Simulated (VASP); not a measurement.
# TaRu (Cmmm) in VASP: notebook

TaRu is run at these levels: r2SCAN; tasks: single point.

Program: VASP 6.6.1. These are calculated values, not measurements. Logs are shortened: lines on timing, memory, paths and dates and some standing lists are left out, and cuts for length are marked.

**1. The cell of the first run**

Symmetry: Cmmm, No. 65, orthorhombic system. Conventional cell: a = 4.490 Å, b = 4.524 Å, c = 3.187 Å, α = 90.00°, β = 90.00°, γ = 90.00°. Ta (site symmetry mmm) has 8 Ru at 2.75 to 2.77 Å and 6 Ta at 3.19 Å within 3.6 Å. Within 3.6 Å of Ru (site symmetry mmm) lie 8 Ta at 2.75 to 2.77 Å and 6 Ru at 3.19 Å.

**2. Single point, r2SCAN (strain +0.0075 x Voigt [0, 0, 0, 0, 0, 1])**

POSCAR reads:

```
TaRu
1.0
    3.1870000000      0.0119512500      0.0000000000
    0.0119512500      3.1870000000      0.0000000000
    0.0000000000      0.0000000000      3.1870000000
Ta Ru
1 1
Direct
    0.5000000000      0.5000000000      0.5000000000
    0.0000000000      0.0000000000      0.0000000000
```

INCAR.step1 reads:

```
SYSTEM = TaRu
PREC     = Accurate       ! precision mode
ENCUT    = 520            ! plane-wave cutoff, eV
ISMEAR   = 0              ! smearing method
SIGMA    = 0.15           ! smearing width, eV
LREAL    = .FALSE.        ! projectors in reciprocal space
LASPH    = .TRUE.         ! aspherical terms in the spheres
NELM     = 100            ! most SCF steps
NBANDS   = 20             ! bands
GGA      = PE             ! functional
ALGO     = Normal         ! electronic algorithm
EDIFF    = 1E-4           ! SCF threshold, eV
LWAVE    = .TRUE.         ! write WAVECAR
LCHARG   = .FALSE.        ! write CHGCAR
```

INCAR.step2 reads:

```
SYSTEM = TaRu
PREC     = Accurate       ! precision mode
ENCUT    = 520            ! plane-wave cutoff, eV
EDIFF    = 1E-7           ! SCF threshold, eV
ISMEAR   = 0              ! smearing method
SIGMA    = 0.15           ! smearing width, eV
LREAL    = .FALSE.        ! projectors in reciprocal space
LASPH    = .TRUE.         ! aspherical terms in the spheres
NELM     = 100            ! most SCF steps
ALGO     = Normal         ! electronic algorithm
ISIF     = 2              ! what is computed and relaxed
LWAVE    = .FALSE.        ! write WAVECAR
LCHARG   = .FALSE.        ! write CHGCAR
METAGGA  = R2SCAN         ! meta-GGA
LMIXTAU  = .TRUE.       
NBANDS   = 20             ! bands
ISTART   = 1
```

KPOINTS reads:

```
Automatic mesh
0
G
  16 16 16
  0 0 0
```

Potentials or basis: VASP PAW PBE potentials, release 64 (Ta_pv, Ru_pv).

On the command line:

```sh
$ cat potpaw_PBE.64/Ta_pv/POTCAR potpaw_PBE.64/Ru_pv/POTCAR > POTCAR
$ cp INCAR.step1 INCAR
$ mpirun -np 1 vasp_std > vasp.out
$ cp INCAR.step2 INCAR
$ mpirun -np 1 vasp_std > vasp.out
```

OUTCAR:

```text
SYSTEM = TaRu
   PREC = Accurate
   ENCUT = 520
   EDIFF = 1E-7
   ISMEAR = 0
   LREAL = .FALSE.
   LASPH = .TRUE.
   NELM = 100
   ISIF = 2
   METAGGA = R2SCAN
   ISTART = 1

 ion  position               nearest neighbor table
   1  0.500  0.500  0.500-   2 2.75   2 2.75   2 2.75   2 2.75   2 2.77   2 2.77   2 2.77   2 2.77

   2  0.000  0.000  0.000-   1 2.75   1 2.75   1 2.75   1 2.75   1 2.77   1 2.77   1 2.77   1 2.77

  LATTYP: Found a base centered orthorhombic cell.
 ALAT       =     4.4901970034
 B/A-ratio  =     1.0075282309
 C/A-ratio  =     0.7097684127

  Lattice vectors:

 A1 = (  -0.0119512500,  -3.1870000000,   0.0000000000)
 A2 = (   3.1870000000,   0.0119512500,   0.0000000000)
 A3 = (   0.0000000000,   0.0000000000,   3.1870000000)

Analysis of symmetry for initial positions (statically):
=====================================================================
 Subroutine PRICEL returns:
 Original cell was already a primitive cell.

 Routine SETGRP: Setting up the symmetry group for a
 base centered orthorhombic supercell.

 Subroutine GETGRP returns: Found  8 space group operations
 (whereof  8 operations were pure point group operations)
 out of a pool of  8 trial point group operations.

The static configuration has the point symmetry D_2h.

Analysis of symmetry for dynamics (positions and initial velocities):
=====================================================================
 Subroutine PRICEL returns:
 Original cell was already a primitive cell.

 Routine SETGRP: Setting up the symmetry group for a
 base centered orthorhombic supercell.

 Subroutine GETGRP returns: Found  8 space group operations
 (whereof  8 operations were pure point group operations)
 out of a pool of  8 trial point group operations.

The dynamic configuration has the point symmetry D_2h.

 Subroutine INISYM returns: Found  8 space group operations
 (whereof  8 operations are pure point group operations),
 and found     1 'primitive' translations

----------------------------------------------------------------------------------------

                                     Primitive cell

  volume of cell :      32.3698

  direct lattice vectors                    reciprocal lattice vectors
     3.187000000  0.011951250  0.000000000     0.313779122 -0.001176672  0.000000000
     0.011951250  3.187000000  0.000000000    -0.001176672  0.313779122  0.000000000
     0.000000000  0.000000000  3.187000000     0.000000000  0.000000000  0.313774710

  length of vectors
     3.187022409  3.187022409  3.187000000     0.313781329  0.313781329  0.313774710
[... 80 lines left out ...]
   NELM   =    100;   NELMIN=  2; NELMDL=  0     # of ELM steps
   EDIFF  = 0.1E-06   stopping-criterion for ELM
   LREAL  =      F    real-space projection
   EDIFFG = 0.1E-05   stopping-criterion for IOM
   NSW    =      0    number of steps for IOM
   IBRION =     -1    ionic relax: 0-MD 1-quasi-New 2-CG
   NFREE  =      0    steps in history (QN), initial steepest desc. (CG)
   ISIF   =      2    stress and relaxation
   ISYM   =      2    0-nonsym 1-usesym 2-fastsym
   POTIM  = 0.5000    time-step for ionic-motion
   TEBEG  =    0.0;   TEEND  =   0.0 temperature during run
   PSTRESS=    0.0 pullay stress
   NELECT =      25.0000    total number of electrons
   NUPDOWN=      -1.0000    fix difference up-down
   EMIN   =  10.00;   EMAX   =-10.00  energy-range for DOS
   EFERMI =   0.00;   METHOD = LEGACY
   ISMEAR =     0;   SIGMA  =   0.15  broadening in eV -4-tet -1-fermi 0-gaus
   EFERMI_NEDOS =   21; number of points for ismear=-14 and -15
   IALGO  =     38    algorithm
   IMIX   =      4    mixing-type and parameters
     AMIX     =   0.40;   BMIX     =  1.00
     AMIX_MAG =   1.60;   BMIX_MAG =  1.00
  volume/ion in A,a.u.               =      16.18       109.22
  Fermi-wavevector in a.u.,A,eV,Ry     =   1.502017  2.838400 30.695487  2.256055
  Thomas-Fermi vector in A             =   2.613312
   LORBIT       =      0    0 simple, 1 ext, 2 COOP (PROOUT), +10 PAW based schemes
   METAGGA = R2SCAN    functional components
   LHFCALC =     F    Hartree Fock is set to
   AEXX    =    0.0000 exact exchange contribution
   IVDW    =     0    specifies the selected vdW correction
   LEPSILON=     F    determine dielectric tensor
   LRPA    =     F    only Hartree local field effects (RPA)
 non-spin polarized calculation
 Gauss-broadening in eV      SIGMA  =   0.15
  energy-cutoff  :      520.00
  volume of cell :       32.37
 maximum number of plane-waves:       912
   NGX = 11   NGY = 11   NGZ = 11

 number of electron      24.9999993 magnetization

 Free energy of the ion-electron system (eV)
  ---------------------------------------------------
  ext. energy  EPLUGINS =         0.00000000
  ---------------------------------------------------
  free energy    TOTEN  =       -74.62579581 eV

  energy without entropy =      -74.58965307  energy(sigma->0) =      -74.60772444

 E-fermi :   9.2891     XC(G=0): -14.3368

 val. band max:        9.2879619923   @ k =   0.3125   0.0625   0.3750
 cond. band min:       9.2890838417   @ k =   0.3750   0.1250   0.5000
 fundamental gap:      0.0011218494
 Fermi energy:         9.2890612987

 k-point     1 :       0.0000    0.0000    0.0000
  band No.  band energies     occupation
      1     -35.3710      2.00000
      2     -35.3646      2.00000
      3     -35.3583      2.00000
      4     -27.1230      2.00000
      5     -27.1210      2.00000
      6     -27.1192      2.00000
[... 541 lines left out ...]
     19      17.6703      0.00000
     20      17.7803      0.00000

 [... further k-points ...]

------------------------ aborting loop because EDIFF is reached ----------------------------------------

  FORCE on cell =-STRESS in cart. coord.  units (eV):
  Direction    XX          YY          ZZ          XY          YZ          ZX
  --------------------------------------------------------------------------------------
  -------------------------------------------------------------------------------------
  Total       -1.3361765     -1.3361765     -1.3362700     -0.1155116      0.0000000      0.0000000
  in kB      -66.1354500    -66.1354500    -66.1400798     -5.7173682      0.0000000      0.0000000
  external PRESSURE =     -66.1369932 kB  Pullay stress =       0.0000000 kB

 VOLUME and BASIS-vectors are now :
 -----------------------------------------------------------------------------
  energy-cutoff  :      520.00
  volume of cell :       32.37
      direct lattice vectors                 reciprocal lattice vectors
     3.187000000  0.011951250  0.000000000     0.313779122 -0.001176672  0.000000000
     0.011951250  3.187000000  0.000000000    -0.001176672  0.313779122  0.000000000
     0.000000000  0.000000000  3.187000000     0.000000000  0.000000000  0.313774710

 POSITION                                       TOTAL-FORCE (eV/Angst)
 -----------------------------------------------------------------------------------
      1.59948      1.59948      1.59350         0.000000      0.000000      0.000000
      0.00000      0.00000      0.00000        -0.000000      0.000000      0.000000
 -----------------------------------------------------------------------------------
    total drift:                                0.000000      0.000000     -0.000000

  FREE ENERGIE OF THE ION-ELECTRON SYSTEM (eV)
  ---------------------------------------------------
  free  energy   TOTEN  =       -74.6257958099 eV

  energy  without entropy=      -74.5896530661  energy(sigma->0) =      -74.60772444
```

OUTCAR.step1:

```text
SYSTEM = TaRu
   PREC = Accurate
   ENCUT = 520
   ISMEAR = 0
   LREAL = .FALSE.
   LASPH = .TRUE.
[... 776 lines left out ...]
      1.59948      1.59948      1.59350        -0.000000      0.000000      0.000000
      0.00000      0.00000      0.00000         0.000000      0.000000      0.000000
 -----------------------------------------------------------------------------------
    total drift:                                0.000000      0.000000     -0.000000

  FREE ENERGIE OF THE ION-ELECTRON SYSTEM (eV)
  ---------------------------------------------------
  free  energy   TOTEN  =       -21.6003285603 eV

  energy  without entropy=      -21.5629697544  energy(sigma->0) =      -21.58164916
```

OSZICAR.step1:

```text
N       E                     dE             d eps       ncg     rms          rms(c)
DAV:   1     0.228869533320E+03    0.22887E+03   -0.14204E+04 26296   0.128E+03
DAV:   2    -0.171454329838E+02   -0.24601E+03   -0.24083E+03 28628   0.395E+02
DAV:   3    -0.227183474637E+02   -0.55729E+01   -0.55100E+01 30860   0.610E+01
DAV:   4    -0.227619123560E+02   -0.43565E-01   -0.43467E-01 30892   0.542E+00
DAV:   5    -0.227626631429E+02   -0.75079E-03   -0.75048E-03 32256   0.621E-01    0.169E+01
DAV:   6    -0.218170591988E+02    0.94560E+00   -0.13351E+00 29948   0.105E+01    0.702E+00
DAV:   7    -0.216737050114E+02    0.14335E+00   -0.98142E-01 29576   0.610E+00    0.241E+00
DAV:   8    -0.216038045207E+02    0.69900E-01   -0.38414E-01 29792   0.341E+00    0.663E-01
DAV:   9    -0.216003703122E+02    0.34342E-02   -0.89734E-03 30612   0.789E-01    0.222E-01
DAV:  10    -0.216003285603E+02    0.41752E-04   -0.32591E-04 31228   0.164E-01
   1 F= -.21600329E+02 E0= -.21581649E+02  d E =-.373588E-01
```

Wall time 12 min (1 thread of Intel Xeon 8259CL, shared host); peak memory 0.51 GiB.

What came out:

```yaml
Free_energy: -74.6258 eV
Pressure: -6.6 GPa
Band_gap_on_the_k_mesh: zero (an odd number of electrons rules out a gap without spin polarisation)
```

Caveat: the cell differs from its parent crystal (strain +0.0075 x Voigt [0, 0, 0, 0, 0, 1]); the cell stands under tension; the PAW data sets were made with another functional, which shifts forces and pressure a little; spin-orbit coupling is left out, which moves the levels of the heavy elements.

**3. Single point, r2SCAN (strain +0.0225 x Voigt [0, 0, 0, 0, 0, 1])**

POSCAR reads:

```
TaRu
1.0
    3.1870000000      0.0358537500      0.0000000000
    0.0358537500      3.1870000000      0.0000000000
    0.0000000000      0.0000000000      3.1870000000
Ta Ru
1 1
Direct
    0.5000000000      0.5000000000      0.5000000000
    0.0000000000      0.0000000000      0.0000000000
```

INCAR.step1 reads:

```
SYSTEM = TaRu
  ALGO = Normal
  EDIFF = 1E-4
  ENCUT = 520
  GGA = PE
  ISMEAR = 0
  LASPH = .True.
  LCHARG = .False.
  LREAL = .False.
  LWAVE = .True.
  NBANDS = 20
  NELM = 100
  PREC = Accurate
  SIGMA = 0.15
```

INCAR.step2 reads:

```
SYSTEM = TaRu
  ALGO = Normal
  EDIFF = 1E-7
  ENCUT = 520
  ISIF = 2
  ISMEAR = 0
  ISTART = 1
  LASPH = .True.
  LCHARG = .False.
  LMIXTAU = .True.
  LREAL = .False.
  LWAVE = .False.
  METAGGA = R2SCAN
  NBANDS = 20
  NELM = 100
  PREC = Accurate
  SIGMA = 0.15
```

KPOINTS reads:

```
k-points
0
Gamma
  16 16 16
  0 0 0
```

Potentials or basis: VASP PAW PBE potentials, release 64 (Ta_pv, Ru_pv).

On the command line:

```sh
$ cat potpaw_PBE.64/Ta_pv/POTCAR potpaw_PBE.64/Ru_pv/POTCAR > POTCAR
$ cp INCAR.step1 INCAR
$ mpirun -np 1 vasp_std > vasp.out
$ cp INCAR.step2 INCAR
$ mpirun -np 1 vasp_std > vasp.out
```

It took 8.4 min on 1 thread of AMD EPYC 9R45 (Zen 5), shared host; peak memory 0.46 GiB.

Results (log left out):

```yaml
Free_energy: -74.6225 eV
Pressure: -6.5 GPa
Band_gap_on_the_k_mesh: zero (an odd number of electrons rules out a gap without spin polarisation)
```

Stress tensor (GPa, compression positive):
```
-6.52 -1.72  0.00
-1.72 -6.52  0.00
 0.00  0.00 -6.52
```

Levels at points of the mesh, in eV from the Fermi level:
```
           k point  band 9  band 10  band 11  band 12  band 13  band 14  band 15  band 16
(0.00, 0.00, 0.00)   -6.13    -2.71    -2.56    -2.40     1.05     1.06     3.93     4.07
(0.50, 0.00, 0.00)   -4.01    -2.61    -2.61    -2.45    -1.58    -0.05    -0.04     0.79
(0.50, 0.50, 0.00)   -4.36    -4.23    -0.37     0.09     0.10     0.47     1.63     4.18
(0.00, 0.00, 0.50)   -4.01    -2.62    -2.60    -2.44    -1.59    -0.08    -0.01     0.79
(0.50, 0.00, 0.50)   -4.30    -4.30    -0.36     0.11     0.28     0.28     1.62     4.18
(0.50, 0.50, 0.50)   -4.05    -3.20    -3.13    -3.06    -0.28    -0.28     4.36     4.36
```

Caveat: the cell differs from its parent crystal (strain +0.0225 x Voigt [0, 0, 0, 0, 0, 1]); the cell stands under tension; the PAW data sets were made with another functional, which shifts forces and pressure a little; spin-orbit coupling is left out, which moves the levels of the heavy elements.
